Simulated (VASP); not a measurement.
# YbNiH3 (Pm-3m) in VASP: settings compared

YbNiH3 is run at these levels: PBEsol, BLYP, r2SCAN; tasks: single point.

All numbers are computed with VASP 6.6.1; they aren't measurements. Logs are shortened: lines on timing, memory, paths and dates and some standing lists are left out, and cuts for length are marked.

## 1. The cell of the first run

Symmetry: Pm-3m, No. 221, cubic system. Conventional cell: a = 3.470 Å, b = 3.470 Å, c = 3.470 Å, α = 90.00°, β = 90.00°, γ = 90.00°. Yb (site symmetry m-3m) has 12 H at 2.45 Å and 8 Ni at 3.01 Å within 3.2 Å. Within 2.3 Å of Ni (site symmetry m-3m) lie 6 H at 1.74 Å. Within 2.3 Å of H (site symmetry 4/mmm) lie 2 Ni at 1.74 Å.

## 2. Single point, PBEsol, collinear spin, ferromagnetic start

Input file INCAR:

```
SYSTEM = YbNiH3
PREC     = Accurate       ! precision mode
ENCUT    = 520            ! plane-wave cutoff, eV
EDIFF    = 1E-6           ! SCF threshold, eV
ISMEAR   = -1             ! smearing method
SIGMA    = 0.01           ! smearing width, eV
LREAL    = .False.        ! projectors in reciprocal space
LASPH    = .True.         ! aspherical terms in the spheres
NELM     = 150            ! most SCF steps
ALGO     = Normal         ! electronic algorithm
ISIF     = 2              ! what is computed and relaxed
LWAVE    = .False.        ! write WAVECAR
LCHARG   = .False.        ! write CHGCAR
ISPIN    = 2              ! spin polarisation
MAGMOM   = 0 1.5 0 0 0    ! initial moments
LORBIT   = 11             ! projections on sites
LMAXMIX  = 6              ! l up to which the mixer works
GGA      = PS             ! functional
NBANDS   = 30             ! bands
```

Input file KPOINTS:

```
regular mesh
0
Gamma
  5 5 5
  0 0 0
```

Input file POSCAR:

```
YbNiH3
1.0
    3.4704530000      0.0000000000      0.0000000000
    0.0000000000      3.4704530000      0.0000000000
    0.0000000000      0.0000000000      3.4704530000
Yb Ni H
1 1 3
Direct
    0.5000000000      0.5000000000      0.5000000000
    0.0000000000      0.0000000000      0.0000000000
    0.0000000000      0.0000000000      0.5000000000
    0.0000000000      0.5000000000      0.0000000000
    0.5000000000      0.0000000000      0.0000000000
```

Potentials or basis: VASP PAW PBE potentials, release 64 (Yb, Ni, H).

Started as:

```console
> cat potpaw_PBE.64/Yb/POTCAR potpaw_PBE.64/Ni/POTCAR potpaw_PBE.64/H/POTCAR > POTCAR
> mpirun -np 1 vasp_std > vasp.out
```

OUTCAR:

```text
SYSTEM = YbNiH3
   PREC = Accurate
   ENCUT = 520
   EDIFF = 1E-6
   ISMEAR = -1
   LREAL = .False.
   LASPH = .True.
   NELM = 150
   ISIF = 2
   ISPIN = 2
   LORBIT = 11
   GGA = PS

 ion  position               nearest neighbor table
   1  0.500  0.500  0.500-   2 3.01   2 3.01   2 3.01   2 3.01   2 3.01   2 3.01   2 3.01   2 3.01

   2  0.000  0.000  0.000-   3 1.74   4 1.74   5 1.74   3 1.74   4 1.74   5 1.74   1 3.01   1 3.01
                             1 3.01   1 3.01   1 3.01   1 3.01   1 3.01   1 3.01
   3  0.000  0.000  0.500-   2 1.74   2 1.74
   4  0.000  0.500  0.000-   2 1.74   2 1.74
   5  0.500  0.000  0.000-   2 1.74   2 1.74

  LATTYP: Found a simple cubic cell.
 ALAT       =     3.4704530000

  Lattice vectors:

 A1 = (   3.4704530000,   0.0000000000,   0.0000000000)
 A2 = (   0.0000000000,   3.4704530000,   0.0000000000)
 A3 = (   0.0000000000,   0.0000000000,   3.4704530000)

Analysis of symmetry for initial positions (statically):
=====================================================================
 Subroutine PRICEL returns:
 Original cell was already a primitive cell.

 Routine SETGRP: Setting up the symmetry group for a
 simple cubic supercell.

 Subroutine GETGRP returns: Found 48 space group operations
 (whereof 48 operations were pure point group operations)
 out of a pool of 48 trial point group operations.

The static configuration has the point symmetry O_h .

Analysis of symmetry for dynamics (positions and initial velocities):
=====================================================================
 Subroutine PRICEL returns:
 Original cell was already a primitive cell.

 Routine SETGRP: Setting up the symmetry group for a
 simple cubic supercell.

 Subroutine GETGRP returns: Found 48 space group operations
 (whereof 48 operations were pure point group operations)
 out of a pool of 48 trial point group operations.

The dynamic configuration has the point symmetry O_h .

Analysis of structural, dynamic, and magnetic symmetry:
=====================================================================
 Subroutine PRICEL returns:
 Original cell was already a primitive cell.

 Routine SETGRP: Setting up the symmetry group for a
 simple cubic supercell.

 Subroutine GETGRP returns: Found 48 space group operations
 (whereof 48 operations were pure point group operations)
[... 122 lines left out ...]
   LEPSILON=     F    determine dielectric tensor
   LRPA    =     F    only Hartree local field effects (RPA)
 spin polarized calculation
  energy-cutoff  :      520.00
  volume of cell :       41.80
 maximum number of plane-waves:      1141
 NGX is ok and might be reduce to    28
   NGX = 13   NGY = 13   NGZ = 13

 number of electron      36.9999986 magnetization       0.1462952

 number of electron      36.9999986 magnetization      -0.0998862

 Free energy of the ion-electron system (eV)
  ---------------------------------------------------
  ext. energy  EPLUGINS =         0.00000000
  ---------------------------------------------------
  free energy    TOTEN  =       -22.61889972 eV

  energy without entropy =      -22.61679097  energy(sigma->0) =      -22.61784534

 E-fermi :   4.9917     XC(G=0): -12.1005

 val. band max:        4.9708680818   @ k =   0.2000   0.2000   0.0000
 cond. band min:       4.9936287415   @ k =   0.2000   0.2000   0.2000
 fundamental gap:      0.0227606597
 Fermi energy:         4.9917344655

 spin component 1

 k-point     1 :       0.0000    0.0000    0.0000
  band No.  band energies     occupation
      1     -46.4428      1.00000
      2     -18.6729      1.00000
      3     -18.6729      1.00000
      4     -18.6729      1.00000
      5      -5.7224      1.00000
      6      -0.9918      1.00000
[... 319 lines left out ...]
     29      16.4852      0.00000
     30      23.2769      0.00000
 Fermi energy:         4.9917344655

 spin component 2

 k-point     1 :       0.0000    0.0000    0.0000
  band No.  band energies     occupation
      1     -46.4607      1.00000
      2     -18.6872      1.00000
      3     -18.6872      1.00000
      4     -18.6872      1.00000
      5      -5.7351      1.00000
      6      -1.0198      1.00000
[... 319 lines left out ...]
     29      16.4706      0.00000
     30      23.2618      0.00000

------------------------ aborting loop because EDIFF is reached ----------------------------------------

  FORCE on cell =-STRESS in cart. coord.  units (eV):
  Direction    XX          YY          ZZ          XY          YZ          ZX
  --------------------------------------------------------------------------------------
  -------------------------------------------------------------------------------------
  Total       -0.1030799     -0.1030799     -0.1030799      0.0000000      0.0000000      0.0000000
  in kB       -3.9511726     -3.9511726     -3.9511726      0.0000000      0.0000000      0.0000000
  external PRESSURE =      -3.9511726 kB  Pullay stress =       0.0000000 kB

 VOLUME and BASIS-vectors are now :
 -----------------------------------------------------------------------------
  energy-cutoff  :      520.00
  volume of cell :       41.80
      direct lattice vectors                 reciprocal lattice vectors
     3.470453000  0.000000000  0.000000000     0.288146821  0.000000000  0.000000000
     0.000000000  3.470453000  0.000000000     0.000000000  0.288146821  0.000000000
     0.000000000  0.000000000  3.470453000     0.000000000  0.000000000  0.288146821

 POSITION                                       TOTAL-FORCE (eV/Angst)
 -----------------------------------------------------------------------------------
      1.73523      1.73523      1.73523         0.000000      0.000000      0.000000
      0.00000      0.00000      0.00000         0.000000      0.000000      0.000000
      0.00000      0.00000      1.73523         0.000000      0.000000      0.000000
      0.00000      1.73523      0.00000         0.000000      0.000000      0.000000
      1.73523      0.00000      0.00000         0.000000      0.000000      0.000000
 -----------------------------------------------------------------------------------
    total drift:                                0.000000      0.000000      0.000000

  FREE ENERGIE OF THE ION-ELECTRON SYSTEM (eV)
  ---------------------------------------------------
  free  energy   TOTEN  =       -22.6188997191 eV

  energy  without entropy=      -22.6167909663  energy(sigma->0) =      -22.61784534

 total charge

# of ion       s       p       d       f       tot
--------------------------------------------------
    1        2.121   6.070   0.458  13.584  22.233
    2        0.471   0.567   8.513   0.000   9.551
    3        0.515   0.022   0.000   0.000   0.537
    4        0.515   0.022   0.000   0.000   0.537
    5        0.515   0.022   0.000   0.000   0.537
--------------------------------------------------
tot          4.138   6.703   8.971  13.584  33.396

 magnetization (x)

# of ion       s       p       d       f       tot
--------------------------------------------------
    1        0.000  -0.001  -0.006  -0.036  -0.043
    2        0.000  -0.004  -0.039   0.000  -0.043
    3       -0.001  -0.000   0.000   0.000  -0.001
    4       -0.001  -0.000   0.000   0.000  -0.001
    5       -0.001  -0.000   0.000   0.000  -0.001
--------------------------------------------------
tot         -0.002  -0.006  -0.044  -0.036  -0.089
```

OSZICAR:

```text
N       E                     dE             d eps       ncg     rms          rms(c)
DAV:   1     0.208884803376E+03    0.20888E+03   -0.12255E+04  1780   0.738E+03
DAV:   2     0.867584220645E+01   -0.20021E+03   -0.18786E+03  1634   0.802E+02
DAV:   3    -0.189677517603E+02   -0.27644E+02   -0.26579E+02  1562   0.150E+02
[... 19 lines left out ...]
DAV:  23    -0.226189007383E+02    0.23699E-05   -0.15416E-04  2274   0.185E-01    0.651E-02
DAV:  24    -0.226189088913E+02   -0.81530E-05   -0.17671E-05  2094   0.141E-01    0.109E-01
DAV:  25    -0.226189038579E+02    0.50335E-05   -0.34737E-06  1484   0.576E-02    0.778E-02
DAV:  26    -0.226189000506E+02    0.38072E-05   -0.56499E-06  1360   0.101E-01    0.199E-02
DAV:  27    -0.226188997191E+02    0.33147E-06   -0.11227E-06  1062   0.240E-02
   1 F= -.22618900E+02 E0= -.22617845E+02  d E =-.210875E-02  mag=    -0.0998
```

Run time: 76 s. Hardware: 1 thread of AMD EPYC 7R13 (Zen 3), shared host; peak memory 0.17 GiB.

Results:

```
Free energy                                           : -22.6189 eV
Pressure                                              : -0.4 GPa
Net moment                                            : -0.10 μB per cell
Site moments                                          : Yb -0.04; Ni -0.04; H -0.00 μB
Valence electrons inside the program's atomic spheres : Yb 22.23; Ni 9.55; H 0.54
```

Levels at points of the mesh, in eV from the Fermi level:
Spin up:
```tsv
k point	band 16	band 17	band 18	band 19	band 20	band 21
(0.00, 0.00, 0.00)	-0.32	-0.24	1.00	1.00	4.84	4.84
```
Spin down:
| k point | band 15 | band 16 | band 17 | band 18 | band 19 | band 20 | band 21 | band 22 |
| --- | --- | --- | --- | --- | --- | --- | --- | --- |
| (0.00, 0.00, 0.00) | -0.36 | -0.36 | -0.26 | 0.95 | 0.95 | 4.83 | 4.83 | 4.83 |

Caveat: the k points lie up to 0.36 Å⁻¹ apart; the PAW data sets were made with another functional, which shifts forces and pressure a little; spin-orbit coupling is left out, which moves the levels of the heavy elements.

## 3. Single point, BLYP, collinear spin, ferromagnetic start

Input file INCAR:

```
SYSTEM = YbNiH3
  PREC = Accurate
  ENCUT = 520
  EDIFF = 1E-6
  ISMEAR = -1
  SIGMA = 0.01
  LREAL = .False.
  LASPH = .True.
  NELM = 150
  ALGO = Normal
  ISIF = 2
  LWAVE = .False.
  LCHARG = .False.
  ISPIN = 2
  MAGMOM = 0 1.5 0 0 0
  LORBIT = 11
  LMAXMIX = 6
  GGA = B5
  ALDAX = 1.0
  AGGAX = 1.0
  AGGAC = 1.0
  ALDAC = 0.0
  NBANDS = 30
```

Input file KPOINTS:

```
Automatic mesh
0
Gamma
  5 5 5
  0 0 0
```

POSCAR is that of step 2.

Potentials or basis: VASP PAW PBE potentials, release 64 (Yb, Ni, H).

Started as:

```console
> cat potpaw_PBE.64/Yb/POTCAR potpaw_PBE.64/Ni/POTCAR potpaw_PBE.64/H/POTCAR > POTCAR
> mpirun -np 1 vasp_std > vasp.out
```

OUTCAR:

```text
SYSTEM = YbNiH3
   PREC = Accurate
   ENCUT = 520
   EDIFF = 1E-6
   ISMEAR = -1
   LREAL = .False.
   LASPH = .True.
   NELM = 150
   ISIF = 2
   ISPIN = 2
   LORBIT = 11
   GGA = B5

 ion  position               nearest neighbor table
   1  0.500  0.500  0.500-   2 3.01   2 3.01   2 3.01   2 3.01   2 3.01   2 3.01   2 3.01   2 3.01

   2  0.000  0.000  0.000-   3 1.74   4 1.74   5 1.74   3 1.74   4 1.74   5 1.74   1 3.01   1 3.01
                             1 3.01   1 3.01   1 3.01   1 3.01   1 3.01   1 3.01
   3  0.000  0.000  0.500-   2 1.74   2 1.74
   4  0.000  0.500  0.000-   2 1.74   2 1.74
   5  0.500  0.000  0.000-   2 1.74   2 1.74

  LATTYP: Found a simple cubic cell.
 ALAT       =     3.4704530000

  Lattice vectors:

 A1 = (   3.4704530000,   0.0000000000,   0.0000000000)
 A2 = (   0.0000000000,   3.4704530000,   0.0000000000)
 A3 = (   0.0000000000,   0.0000000000,   3.4704530000)

Analysis of symmetry for initial positions (statically):
=====================================================================
 Subroutine PRICEL returns:
 Original cell was already a primitive cell.

 Routine SETGRP: Setting up the symmetry group for a
 simple cubic supercell.

 Subroutine GETGRP returns: Found 48 space group operations
 (whereof 48 operations were pure point group operations)
 out of a pool of 48 trial point group operations.

The static configuration has the point symmetry O_h .

Analysis of symmetry for dynamics (positions and initial velocities):
=====================================================================
 Subroutine PRICEL returns:
 Original cell was already a primitive cell.

 Routine SETGRP: Setting up the symmetry group for a
 simple cubic supercell.

 Subroutine GETGRP returns: Found 48 space group operations
 (whereof 48 operations were pure point group operations)
 out of a pool of 48 trial point group operations.

The dynamic configuration has the point symmetry O_h .

[... 158 lines left out ...]
 Fermi energy:         5.6802913275

 spin component 1

 k-point     1 :       0.0000    0.0000    0.0000
  band No.  band energies     occupation
      1     -45.7002      1.00000
      2     -18.1513      1.00000
      3     -18.1513      1.00000
      4     -18.1513      1.00000
      5      -5.0348      1.00000
      6      -0.5036      1.00000
[... 319 lines left out ...]
     29      17.2937      0.00000
     30      23.9889      0.00000
 Fermi energy:         5.6802913275

 spin component 2

 k-point     1 :       0.0000    0.0000    0.0000
  band No.  band energies     occupation
      1     -45.6882      1.00000
      2     -18.1416      1.00000
      3     -18.1416      1.00000
      4     -18.1416      1.00000
      5      -5.0223      1.00000
      6      -0.4663      1.00000
[... 319 lines left out ...]
     29      17.3044      0.00000
     30      24.0040      0.00000

------------------------ aborting loop because EDIFF is reached ----------------------------------------

  FORCE on cell =-STRESS in cart. coord.  units (eV):
  Direction    XX          YY          ZZ          XY          YZ          ZX
  --------------------------------------------------------------------------------------
  -------------------------------------------------------------------------------------
  Total        2.4533683      2.4533683      2.4533683     -0.0000000     -0.0000000      0.0000000
  in kB       94.0404780     94.0404780     94.0404780     -0.0000000     -0.0000000      0.0000000
  external PRESSURE =      94.0404780 kB  Pullay stress =       0.0000000 kB

 VOLUME and BASIS-vectors are now :
 -----------------------------------------------------------------------------
  energy-cutoff  :      520.00
  volume of cell :       41.80
      direct lattice vectors                 reciprocal lattice vectors
     3.470453000  0.000000000  0.000000000     0.288146821  0.000000000  0.000000000
     0.000000000  3.470453000  0.000000000     0.000000000  0.288146821  0.000000000
     0.000000000  0.000000000  3.470453000     0.000000000  0.000000000  0.288146821

 POSITION                                       TOTAL-FORCE (eV/Angst)
 -----------------------------------------------------------------------------------
      1.73523      1.73523      1.73523         0.000000      0.000000      0.000000
      0.00000      0.00000      0.00000         0.000000      0.000000      0.000000
      0.00000      0.00000      1.73523         0.000000      0.000000      0.000000
      0.00000      1.73523      0.00000         0.000000      0.000000      0.000000
      1.73523      0.00000      0.00000         0.000000      0.000000      0.000000
 -----------------------------------------------------------------------------------
    total drift:                                0.000000      0.000000      0.000000

  FREE ENERGIE OF THE ION-ELECTRON SYSTEM (eV)
  ---------------------------------------------------
  free  energy   TOTEN  =       -19.4142548375 eV

  energy  without entropy=      -19.4125284693  energy(sigma->0) =      -19.41339165

 total charge

# of ion       s       p       d       f       tot
--------------------------------------------------
    1        2.114   6.046   0.428  13.629  22.217
    2        0.461   0.553   8.546   0.000   9.560
    3        0.552   0.022   0.000   0.000   0.574
    4        0.552   0.022   0.000   0.000   0.574
    5        0.552   0.022   0.000   0.000   0.574
--------------------------------------------------
tot          4.230   6.665   8.974  13.629  33.499

 magnetization (x)

# of ion       s       p       d       f       tot
--------------------------------------------------
    1       -0.000   0.002   0.005   0.022   0.029
    2       -0.000   0.005   0.054   0.000   0.058
    3        0.001   0.000   0.000   0.000   0.001
    4        0.001   0.000   0.000   0.000   0.001
    5        0.001   0.000   0.000   0.000   0.001
--------------------------------------------------
tot          0.003   0.007   0.059   0.022   0.091
```

OSZICAR:

```text
N       E                     dE             d eps       ncg     rms          rms(c)
DAV:   1     0.212633630132E+03    0.21263E+03   -0.12305E+04  1796   0.737E+03
DAV:   2     0.122521013501E+02   -0.20038E+03   -0.18840E+03  1634   0.795E+02
DAV:   3    -0.153685435316E+02   -0.27621E+02   -0.26619E+02  1544   0.150E+02
[... 26 lines left out ...]
DAV:  30    -0.194142447268E+02   -0.32596E-04   -0.22024E-04  2028   0.282E-01    0.361E-01
DAV:  31    -0.194142555747E+02   -0.10848E-04   -0.55904E-05  1964   0.117E-01    0.375E-02
DAV:  32    -0.194142562562E+02   -0.68149E-06   -0.10686E-05  1974   0.842E-02    0.631E-02
DAV:  33    -0.194142547603E+02    0.14959E-05   -0.21347E-06  1136   0.458E-02    0.454E-02
DAV:  34    -0.194142548375E+02   -0.77276E-07   -0.99867E-07  1008   0.168E-02
   1 F= -.19414255E+02 E0= -.19413392E+02  d E =-.172637E-02  mag=     0.0996
```

It took 2.7 min on 1 thread of AMD EPYC 7R13 (Zen 3), shared host; peak memory 0.17 GiB.

Results:

| Item | Value |
| --- | --- |
| Free energy | -19.4143 eV |
| Pressure | 9.4 GPa |
| Net moment | 0.11 μB per cell |
| Site moments | Yb +0.03; Ni +0.06; H +0.00 μB |
| Valence electrons inside the program's atomic spheres | Yb 22.22; Ni 9.56; H 0.57 |

Caveat: the k points lie up to 0.36 Å⁻¹ apart; the PAW data sets were made with another functional, which shifts forces and pressure a little; spin-orbit coupling is left out, which moves the levels of the heavy elements.

## 4. Single point, r2SCAN, collinear spin, ferromagnetic start

POSCAR is that of step 3.

Input file INCAR.step1:

```
SYSTEM = YbNiH3
PREC = Accurate ; ENCUT = 520
ISMEAR = -1 ; SIGMA = 0.01
LREAL = .FALSE. ; LASPH = .TRUE.
NELM = 150 ; ISPIN = 2
MAGMOM = 0 1.5 0 0 0 ; LMAXMIX = 6
NBANDS = 30 ; GGA = PE
ALGO = Normal ; EDIFF = 1E-4
LWAVE = .TRUE. ; LCHARG = .FALSE.
```

Input file INCAR.step2:

```
SYSTEM = YbNiH3
PREC = Accurate ; ENCUT = 520
EDIFF = 1E-7 ; ISMEAR = -1
SIGMA = 0.01 ; LREAL = .FALSE.
LASPH = .TRUE. ; NELM = 150
ALGO = Normal ; ISIF = 2
LWAVE = .FALSE. ; LCHARG = .FALSE.
ISPIN = 2 ; MAGMOM = 0 1.5 0 0 0
LORBIT = 11 ; LMAXMIX = 6
METAGGA = R2SCAN ; LMIXTAU = .TRUE.
NBANDS = 30 ; ISTART = 1
```

Input file KPOINTS:

```
Automatic mesh
0
G
  5 5 5
  0 0 0
```

Started as:

```console
> cat potpaw_PBE.64/Yb/POTCAR potpaw_PBE.64/Ni/POTCAR potpaw_PBE.64/H/POTCAR > POTCAR
> cp INCAR.step1 INCAR
> mpirun -np 1 vasp_std > vasp.out
> cp INCAR.step2 INCAR
> mpirun -np 1 vasp_std > vasp.out
```

Wall time 3.5 min (1 thread of AMD EPYC 7R13 (Zen 3), shared host); peak memory 0.18 GiB.

Results (log left out):

```
Free energy                                           : -60.5042 eV
Pressure                                              : 1.4 GPa
Net moment                                            : -0.20 μB per cell
Site moments                                          : Yb -0.04; Ni -0.13; H -0.00 μB
Valence electrons inside the program's atomic spheres : Yb 22.11; Ni 9.60; H 0.56
```

Levels at points of the mesh, in eV from the Fermi level:
Spin up:
| k point | band 14 | band 15 | band 16 | band 17 | band 18 | band 19 | band 20 | band 21 | band 22 | band 23 |
| --- | --- | --- | --- | --- | --- | --- | --- | --- | --- | --- |
| (0.00, 0.00, 0.00) | -0.36 | -0.36 | -0.36 | -0.26 | 1.15 | 1.15 | 5.00 | 5.00 | 5.00 | 6.43 |
Spin down:
```
           k point  band 14  band 15  band 16  band 17  band 18  band 19  band 20  band 21  band 22  band 23
(0.00, 0.00, 0.00)    -0.39    -0.39    -0.39    -0.30     0.93     0.93     4.98     4.98     4.98     6.34
```

Caveat: the k points lie up to 0.36 Å⁻¹ apart; the PAW data sets were made with another functional, which shifts forces and pressure a little; spin-orbit coupling is left out, which moves the levels of the heavy elements.
